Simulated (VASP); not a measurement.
Write the native input for VASP 6.6.1 that does the following.

```yaml
Task: single point
Functional: PBE
Potentials_or_basis: VASP PAW PBE potentials, release 64 (Ga_d, N, C)
Cutoff: 520 eV
k_mesh: 4 × 4 × 4
Occupations: fermi-dirac, width 0.1 eV
Spin: no spin polarisation
Dipole_correction: no
Further_INCAR_settings: ALGO = Fast; EDIFF = 1e-07; NBANDS = 48
```

The structure of Ga4CN4 (a cell with a defect) lies in POSCAR:

```
Ga4CN4
1.0
    0.0000000000      4.5070000000      4.5070000000
    4.5070000000      0.0000000000      4.5070000000
    2.2535000000      2.2535000000      0.0000000000
Ga N C
4 4 1
Direct
    0.0000000000      0.0000000000      0.0000000000
    0.0000000000      0.5000000000      0.0000000000
    0.5000000000      0.0000000000      0.0000000000
    0.5000000000      0.5000000000      0.0000000000
    0.3750000000      0.3750000000      0.7500000000
    0.3750000000      0.8750000000      0.7500000000
    0.8750000000      0.3750000000      0.7500000000
    0.8750000000      0.8750000000      0.7500000000
    0.1571271356      0.0613936099      0.2638801864
```

These files were run (other wordings do the same):

INCAR

```
SYSTEM = Ga4CN4
PREC = Accurate
ENCUT = 520
EDIFF = 1E-7
ISMEAR = -1
SIGMA = 0.1
LREAL = .False.
LASPH = .True.
NELM = 100
ALGO = Fast
ISIF = 2
LWAVE = .False.
LCHARG = .False.
GGA = PE
NBANDS = 48
```

KPOINTS

```
regular mesh
0
Gamma
  4 4 4
  0 0 0
```

Potentials or basis: VASP PAW PBE potentials, release 64 (Ga_d, N, C).

Command:

```console
$ cat potpaw_PBE.64/Ga_d/POTCAR potpaw_PBE.64/N/POTCAR potpaw_PBE.64/C/POTCAR > POTCAR
$ mpirun -np 1 vasp_std > vasp.out
```

It gave:

The pressure is 34.9 GPa. The largest force is 4.269 eV/Å and the band gap on the k mesh is none (metal or under the smearing width).

Caveat: the k mesh is coarse (spacing up to 0.60 Å⁻¹), so the values aren't converged; the pressure on the cell as given is tens of GPa.

It took 2.1 min on 1 thread of Intel(R) Xeon(R) 6975P-C (Granite Rapids), with other jobs on the host, peak memory 0.3 GiB.
